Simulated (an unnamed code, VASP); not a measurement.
# SnPHO3: VASP beside the unnamed code

One calculation is typed for both programs; each brings its own data sets. How far apart do they land? The cell is taken from a series of runs on this material, whose earlier steps may have relaxed, scaled, displaced or heated it; both programs get it as it stands.

Main program and level: unnamed code; plane waves, with VASP 6.6.1 beside it; HSE06.

### Step 1. The starting structure

Symmetry: Cc, No. 9, monoclinic system. Conventional cell: a = 6.793 Å, b = 12.347 Å, c = 4.633 Å, α = 90.00°, β = 119.91°, γ = 90.00°. Sn has 3 O at 2.17 to 2.25 Å nearest. Nearest to H lie 1 P at 1.41 Å. P has 1 H at 1.41 Å and 3 O at 1.54 to 1.55 Å nearest. Nearest to O lie 1 P at 1.54 Å and 1 Sn at 2.25 Å. Nearest to O lie 1 P at 1.54 Å and 1 Sn at 2.17 Å. O has 1 P at 1.55 Å and 1 Sn at 2.17 Å nearest. Farther neighbours and most contacts between anions are not listed.

### Step 2. The unnamed code: single point, HSE06

The unnamed code runs on its PAW soft_1 files.

A single point takes one fixed geometry, so differences don't come from the geometry; what else differs is listed under the comparison.

input.yaml reads:

```yaml
crystal:
  lattice:
    - [3.396336, -6.1734, 0.0]
    - [3.396336, 6.1734, 0.0]
    - [-2.3101938725, 0.0, 4.0161146174]
  atoms:
    - { symbol: Sn, position: [0.0409366596, 0.7706462133, 0.9419380657] }
    - { symbol: Sn, position: [0.7706462133, 0.0409366596, 0.4419380657] }
    - { symbol: H, position: [0.4024485663, 0.2940348643, 0.9029233017] }
    - { symbol: H, position: [0.2940348643, 0.4024485663, 0.4029233017] }
    - { symbol: P, position: [0.6357651734, 0.3652921115, 0.1089921134] }
    - { symbol: P, position: [0.3652921115, 0.6357651734, 0.6089921134] }
    - { symbol: O, position: [0.7661188304, 0.6129676473, 0.4152551996] }
    - { symbol: O, position: [0.6129676473, 0.7661188304, 0.9152551996] }
    - { symbol: O, position: [0.564201186, 0.1396317918, 0.1791805295] }
    - { symbol: O, position: [0.1396317918, 0.564201186, 0.6791805295] }
    - { symbol: O, position: [0.7888262016, 0.3998507544, 0.9085807901] }
    - { symbol: O, position: [0.3998507544, 0.7888262016, 0.4085807901] }
kpoints:
  mp_grid: { grid: [2, 2, 4] }
  band_path:
    path:
      - [0.0, 0.0, 0.0]
      - [0.0, 0.0, -0.5]
      - [-0.48091929, 0.48091929, -0.5]
      - [0.48091929, 0.51908071, -0.5]
      - [0.5, 0.5, -0.5]
      - [-0.5, 0.5, 0.0]
      - [0.0, 0.5, -0.5]
      - [0.0, 0.5, 0.0]
      - [0.1, 0.1, -0.1]
      - [0.0, 0.0, -0.45]
    npoints: 1
hamiltonian:
  xc: hse06
  pseudopotentials: { kind: paw, paw: { folder: soft_1 } }
scf:
  occupations: { method: fixed }
  n_extra_bands: 8
output:
  eigenvalues: true
  write_density: true
  write_potential: true
  elf: true
  volumetric_format: npy
```

Run with:

```sh
> dft run input.yaml --threads 2 --pin off --max-ram 92160MiB --backend cuda --events-out ev --progress --plain --runs-dir out --devices 1 --max-vram 13GiB
```

Numbers of over 12 decimals in the logs are rounded to 6 here.

Log:

```text
scf.n_extra_bands = 8 over 38 filled bands (N_el = 76.0): the run solves 46 bands
GPUs: using 1 of 1 available (devices: 1).
Engine: dft, x86_64-unknown-linux-gnu
Pseudopotentials: kind: paw
Pseudopotential: Sn, paw, valence charge 14, recommended cutoff 420 eV (normal), soft_1/Sn.paw
Pseudopotential: H, paw, valence charge 1, recommended cutoff 420 eV (normal), soft_1/H.paw
Pseudopotential: P, paw, valence charge 5, recommended cutoff 420 eV (normal), soft_1/P.paw
Pseudopotential: O, paw, valence charge 6, recommended cutoff 420 eV (normal), soft_1/O.paw
Functional definition: HSE06
  parameter a = 0.25
  parameter omega = 0.11/bohr
  exchange = pbe_x - a*pbe_x_sr(omega) + a*exact_x_sr(omega)
  correlation = pbe_c
davidson cushion auto → on  (no smearing: the cushion is to keep the highest requested band from converging to the state above it; pin scf.eigensolver.cushion to override)
device memory: the entry about to start is reckoned to put 2.0 GiB on a device that reports 58.6 GiB free (of which the cap on the GPU budget leaves the run 13.0 GiB)
GPU FFT provider: cuFFT
GPU libraries: cuBLAS 13.8.2, cuFFT 12.4.0, cuSOLVER 12.3.4
Crystal: 12 atoms, lattice volume = 168.411 Å³
Basis set: ecut = 420 eV, 3293 PW (Γ)
Bands: 46, of which v1, the nominal top of the filled ones, is band 38 counted from 1 (37 counted from 0)
Symmetry: 2 space group operations
Space group: Cc (ITA 9), of the structure as read, at distance tolerance 5.5e-5 Å
k-points: 9 of 16 (time reversal used)
Non-local potential: Sn, projectors of the file, l = 0: 2, l = 1: 2, l = 2: 2, l = 3: 1
Non-local potential: H, projectors of the file, l = 0: 2, l = 1: 1
Non-local potential: P, projectors of the file, l = 0: 2, l = 1: 2, l = 2: 1
Non-local potential: O, projectors of the file, l = 0: 2, l = 1: 2, l = 2: 1
PAW form: soft (Blöchl's): semilocal exchange-correlation on the pseudo side does not see the compensation charge
PAW frozen core: Sn, regenerated for the run's functional, and the local potential with it (the file was generated under x = pbe(κ = 0.804, μ = 0.219515), c = pbe(β = 0.066725))
PAW frozen core: P, regenerated for the run's functional, and the local potential with it (the file was generated under x = pbe(κ = 0.804, μ = 0.219515), c = pbe(β = 0.066725))
PAW frozen core: O, regenerated for the run's functional, and the local potential with it (the file was generated under x = pbe(κ = 0.804, μ = 0.219515), c = pbe(β = 0.066725))
PAW one-centre angular grid: Sn, 590 points (default); XC on 64 Gauss nodes
PAW one-centre angular grid: H, 110 points (default); XC on 64 Gauss nodes
PAW one-centre angular grid: P, 110 points (default); XC on 64 Gauss nodes
PAW one-centre angular grid: O, 110 points (default); XC on 96 Gauss nodes
Initial density: superposition of atomic densities (chi_scale 0.1, normalization cell, long waves kept (reshape's long-wave potential 0.30 eV rms))
Initial wavefunctions: pseudopotential atomic-orbital guess
GPU buffer pool allocated for 73728 grid points (all kernels)
GPU transforms: local potential and band sums: pruned to the plane-wave sphere, on 48×48×32
Functional: x = pbe(κ = 0.804, μ = 0.219515), c = pbe(β = 0.066725), warm-up for x = pbe(κ = 0.804, μ = 0.219515) + 0.25 (exact − pbe) at short range (hse, ω = 0.207870 Å⁻¹), c = pbe(β = 0.066725); HSE06 as pw.x's `hse` composes it (authors' and Libxc's form: `xc: wpbeh`)
SCF iter   1: F=—  HF=-17001.986481 eV  |F-HF|=—  |Δ(HF+E_count)|=         —  Δρ=8.00e-2  dr2=9.65e0  ethr=1.00e-1  ⟨swp⟩=5.1  Hψ=1387  notcnv=0
preconditioner: auto → none  [insulator: Δε(μ)=3.704 eV  Ē_g=16.953 eV  n_scr=42 (ndim 8)  ℏωp=24.9 eV  f_vac=0.029]
SCF iter   2: F=—  HF=-16999.658658 eV  |F-HF|=—  |Δ(HF+E_count)|=    2.33e0  Δρ=3.73e-2  dr2=1.37e0  ethr=1.27e-2  ⟨swp⟩=3.8  Hψ=1231  notcnv=0
SCF iter   3: F=—  HF=-16999.489195 eV  |F-HF|=—  |Δ(HF+E_count)|=   1.69e-1  Δρ=1.78e-2  dr2=4.51e-1  ethr=1.81e-3  ⟨swp⟩=3.2  Hψ=1186  notcnv=0
SCF iter   4: F=—  HF=-16999.428215 eV  |F-HF|=—  |Δ(HF+E_count)|=   6.10e-2  Δρ=7.27e-3  dr2=6.27e-2  ethr=5.94e-4  ⟨swp⟩=3.0  Hψ=1074  notcnv=0
SCF iter   5: F=—  HF=-16999.423698 eV  |F-HF|=—  |Δ(HF+E_count)|=   4.52e-3  Δρ=3.02e-3  dr2=1.25e-2  ethr=8.25e-5  ⟨swp⟩=3.0  Hψ=1108  notcnv=0
iter 6 solved again at ethr=6.77e-7 eV; its pass at ethr=1.64e-5 eV (dr2=5.14e-4 eV) is discarded
SCF iter   6: F=-16999.421989 eV  HF=-16999.421970 eV  |F-HF|=1.93e-5  |Δ(HF+E_count)|=   1.73e-3  Δρ=7.70e-4  dr2=5.74e-4  ethr=6.77e-7  ⟨swp⟩=3.4  Hψ=2122  notcnv=0
SCF 1 stopped early in 6 iterations: F = -16999.421989 eV  dr2 = 5.74e-4
  greatest PAW one-centre occupation: 0.993 electrons in one spin orbital (limit 2), on the Sn atom at site 1 (counted from 0), in its partial waves of l = 2
device memory: the entry about to start is reckoned to put 2.6 GiB on a device that reports 58.5 GiB free (of which the cap on the GPU budget leaves the run 13.0 GiB)
GPU FFT provider: cuFFT
GPU libraries: cuBLAS 13.8.2, cuFFT 12.4.0, cuSOLVER 12.3.4
Initial density: handed on by an earlier stage of this run
Initial wavefunctions: those handed on with the density
GPU buffer pool allocated for 73728 grid points (all kernels)
GPU transforms: local potential and band sums: pruned to the plane-wave sphere, on 48×48×32
Functional: x = pbe(κ = 0.804, μ = 0.219515) + 0.25 (exact − pbe) at short range (hse, ω = 0.207870 Å⁻¹), c = pbe(β = 0.066725); HSE06 as pw.x's `hse` composes it (authors' and Libxc's form: `xc: wpbeh`)
Exchange kernel: α = 0.2500, screened, ω = 0.2079 Å⁻¹, Wigner–Seitz truncation, v(0) = 1016.3321 eV·Å³, q-mesh 2×2×4, nearest image of the exchange supercell L = 13.59 Å, pair-density grid 30×30×20, without the augmentation charges, whose exchange is taken in its separable form by FFT convolution over the k-point mesh (sized by the pseudopotential files, 36×45×27 at the most), smooth part of the exact exchange by density-matrix convolution in up to 2.15 GiB of GPU memory as planned if the GPU has room (build and FFT work areas not counted)
Frozen-core exchange: fock
SCF iter   1: F=—  HF=-17007.505871 eV  |F-HF|=—  |Δ(HF+E_count)|=         —  Δρ=7.76e-3  dr2=9.11e-2  ethr=7.56e-6  ⟨swp⟩=7.4  Hψ=2129  notcnv=0
preconditioner: auto → none  [insulator: Δε(μ)=4.346 eV  Ē_g=18.735 eV  n_scr=42 (ndim 8)  ℏωp=24.9 eV  f_vac=0.095]
SCF iter   2: F=—  HF=-17007.477466 eV  |F-HF|=—  |Δ(HF+E_count)|=   2.84e-2  Δρ=3.39e-3  dr2=1.42e-2  ethr=7.56e-6  ⟨swp⟩=4.1  Hψ=1561  notcnv=0
SCF iter   3: F=—  HF=-17007.505100 eV  |F-HF|=—  |Δ(HF+E_count)|=   2.76e-2  Δρ=2.11e-3  dr2=8.31e-3  ethr=7.56e-6  ⟨swp⟩=4.0  Hψ=1417  notcnv=0
SCF iter   4: F=—  HF=-17007.502620 eV  |F-HF|=—  |Δ(HF+E_count)|=   2.48e-3  Δρ=3.31e-4  dr2=2.88e-4  ethr=7.56e-6  ⟨swp⟩=3.4  Hψ=1160  notcnv=0
SCF iter   5: F=—  HF=-17007.503269 eV  |F-HF|=—  |Δ(HF+E_count)|=   6.49e-4  Δρ=2.92e-4  dr2=1.30e-4  ethr=2.89e-7  ⟨swp⟩=4.7  Hψ=1405  notcnv=0
SCF iter   6: F=-17007.503231 eV  HF=-17007.503233 eV  |F-HF|=1.47e-6  |Δ(HF+E_count)|=   3.56e-5  Δρ=4.63e-5  dr2=7.57e-6  ethr=1.64e-7  ⟨swp⟩=3.0  Hψ=1007  notcnv=0
SCF 2 stopped early in 6 iterations: F = -17007.503231 eV  dr2 = 7.57e-6
  greatest PAW one-centre occupation: 0.994 electrons in one spin orbital (limit 2), on the Sn atom at site 1 (counted from 0), in its partial waves of l = 2
hybrid outer 1: dexx = +3.356e-2 eV, tail = 1.25e-4 eV
GPU FFT provider: cuFFT
GPU libraries: cuBLAS 13.8.2, cuFFT 12.4.0, cuSOLVER 12.3.4
GPU buffer pool allocated for 73728 grid points (all kernels)
GPU transforms: local potential and band sums: pruned to the plane-wave sphere, on 48×48×32
Exchange kernel: α = 0.2500, screened, ω = 0.2079 Å⁻¹, Wigner–Seitz truncation, v(0) = 1016.3321 eV·Å³, q-mesh 2×2×4, nearest image of the exchange supercell L = 13.59 Å, pair-density grid 30×30×20, without the augmentation charges, whose exchange is taken in its separable form by FFT convolution over the k-point mesh (sized by the pseudopotential files, 36×45×27 at the most), smooth part of the exact exchange by density-matrix convolution in up to 2.15 GiB of GPU memory as planned if the GPU has room (build and FFT work areas not counted)
Frozen-core exchange: fock
SCF iter   1: F=—  HF=-17007.502743 eV  |F-HF|=—  |Δ(HF+E_count)|=         —  Δρ=8.53e-5  dr2=1.19e-5  ethr=8.23e-7  ⟨swp⟩=3.6  Hψ=989  notcnv=0
preconditioner: auto → none  [insulator: Δε(μ)=4.345 eV  Ē_g=18.699 eV  n_scr=42 (ndim 8)  ℏωp=24.9 eV  f_vac=0.100]
iter 2 solved again at ethr=6.62e-10 eV; its pass at ethr=1.41e-8 eV (dr2=5.03e-7 eV) is discarded
SCF iter   2: F=—  HF=-17007.502741 eV  |F-HF|=—  |Δ(HF+E_count)|=   1.30e-6  Δρ=2.46e-5  dr2=7.20e-7  ethr=6.62e-10  ⟨swp⟩=3.0  Hψ=2261  notcnv=0
SCF iter   3: F=—  HF=-17007.502743 eV  |F-HF|=—  |Δ(HF+E_count)|=   1.56e-6  Δρ=1.12e-5  dr2=1.14e-7  ethr=6.62e-10  ⟨swp⟩=5.6  Hψ=1404  notcnv=0
SCF iter   4: F=-17007.502743 eV  HF=-17007.502743 eV  |F-HF|=5.68e-9  |Δ(HF+E_count)|=   1.11e-8  Δρ=3.89e-6  dr2=1.48e-8  ethr=1.30e-10  ⟨swp⟩=3.0  Hψ=936  notcnv=0
SCF 3 converged in 4 iterations: F = -17007.502743 eV  dr2 = 1.48e-8
hybrid outer 2: dexx = +1.691e-6 eV, tail = 6.36e-8 eV, Δε = 3.32e-3 eV (about 1.08e-4 eV left of the loop's levels)
device memory: the entry about to start is reckoned to put 1.1 GiB on a device that reports 54.7 GiB free (of which the cap on the GPU budget leaves the run 13.0 GiB)
NSCF: frozen V_eff on 10 k-points
hybrid SCF converged: 2 outer / 10 inner (+6 warm-up), last move |dexx| = 1.69e-6 eV, tail = 6.36e-8 eV
Stability not checked: this state was not tested for a lower state beside it, because the functional holds exact exchange (a hybrid, or Hartree-Fock), whose exchange loop this test does not read (fock_operator; see scf.lower_state_search)
Free energy (F): -17007.502743 eV
Frozen-core exchange: fock
Harris-Foulkes:  -17007.502743 eV  (|F-HF|=5.68e-9)
Internal energy: -17007.502743 eV  (E = F + TS)
E sigma→0 (E₀):  -17007.502743 eV
Fermi energy:    4.462956 eV
--- Per-component energies (eV) ---
  E_band       = -574.337816
  E_kinetic    = 1540.460506
  E_local      = -5883.091370  (includes V_loc(G=0)·N_el)
  E_nonlocal   = 651.647859
  E_hartree    = 2521.693004
  E_xc         = -682.402500
  E_vxc        = -686.793558  (∫ρ·V_xc dr)
  E_exx        = -211.500664  (= α·E_x^exact, valence–valence)
  E_paw        = -10796.656561  (= ΣΔE_a)
  E_vpaw       = -816.951061  (= ΣTr[D̂ρ^β])
  E_aug_tail   = 0.003080  (compensation charges beyond the density's cutoff)
  E_ewald      = -4147.862587
  E_core_change = 0.206489  (= ΣΔE_core)
  E_smearing   = -0.000000  (= −TS)
  E_closure    = 0.000000  (closes the sum)
  Σ components = -17007.502743   (vs F -17007.502743, Δ=3.64e-12)
--- Band table (eV; the first three rows and the last of 9) ---
  k-point 0: bands = [... 34 lower, 2.0319, 2.0904, 3.3349, 4.4630, 9.2245, 10.4534, 10.4915, 10.8215, ... 4 higher]
  k-point 1: bands = [... 34 lower, 1.9677, 2.3532, 3.1705, 4.1075, 9.1864, 9.6460, 10.5873, 11.1785, ... 4 higher]
  k-point 2: bands = [... 34 lower, 2.3996, 2.3996, 3.4154, 3.4154, 8.8076, 8.8076, 11.1315, 11.1315, ... 4 higher]
  k-point 8: bands = [... 34 lower, 2.3937, 2.3937, 3.5111, 3.5111, 8.8238, 8.8238, 10.4820, 10.4820, ... 4 higher]
```

The job ended after 26 s (1 × NVIDIA H100 80GB HBM3 (shared by up to 6 runs) with 2 threads of AMD EPYC 7R13 (Zen 3), shared host; peak memory 1.3 GiB).

(Part 1 of 2 ends here.)

[Lines on the potential files, build, host, timing and source positions are cut from VASP's logs without a mark.]

[Logs are printed without paths, hosts, clocks, repeated set-up lines and the standing remarks that a program may print on its own settings, such as how far it seeks lower states.]

[Hosts, paths, dates, database ids (printed as entryN), source tags and the programs' standing remarks are cut or masked in the printed files.]

[VASP runs that did not converge can be left out without a line of their own.]
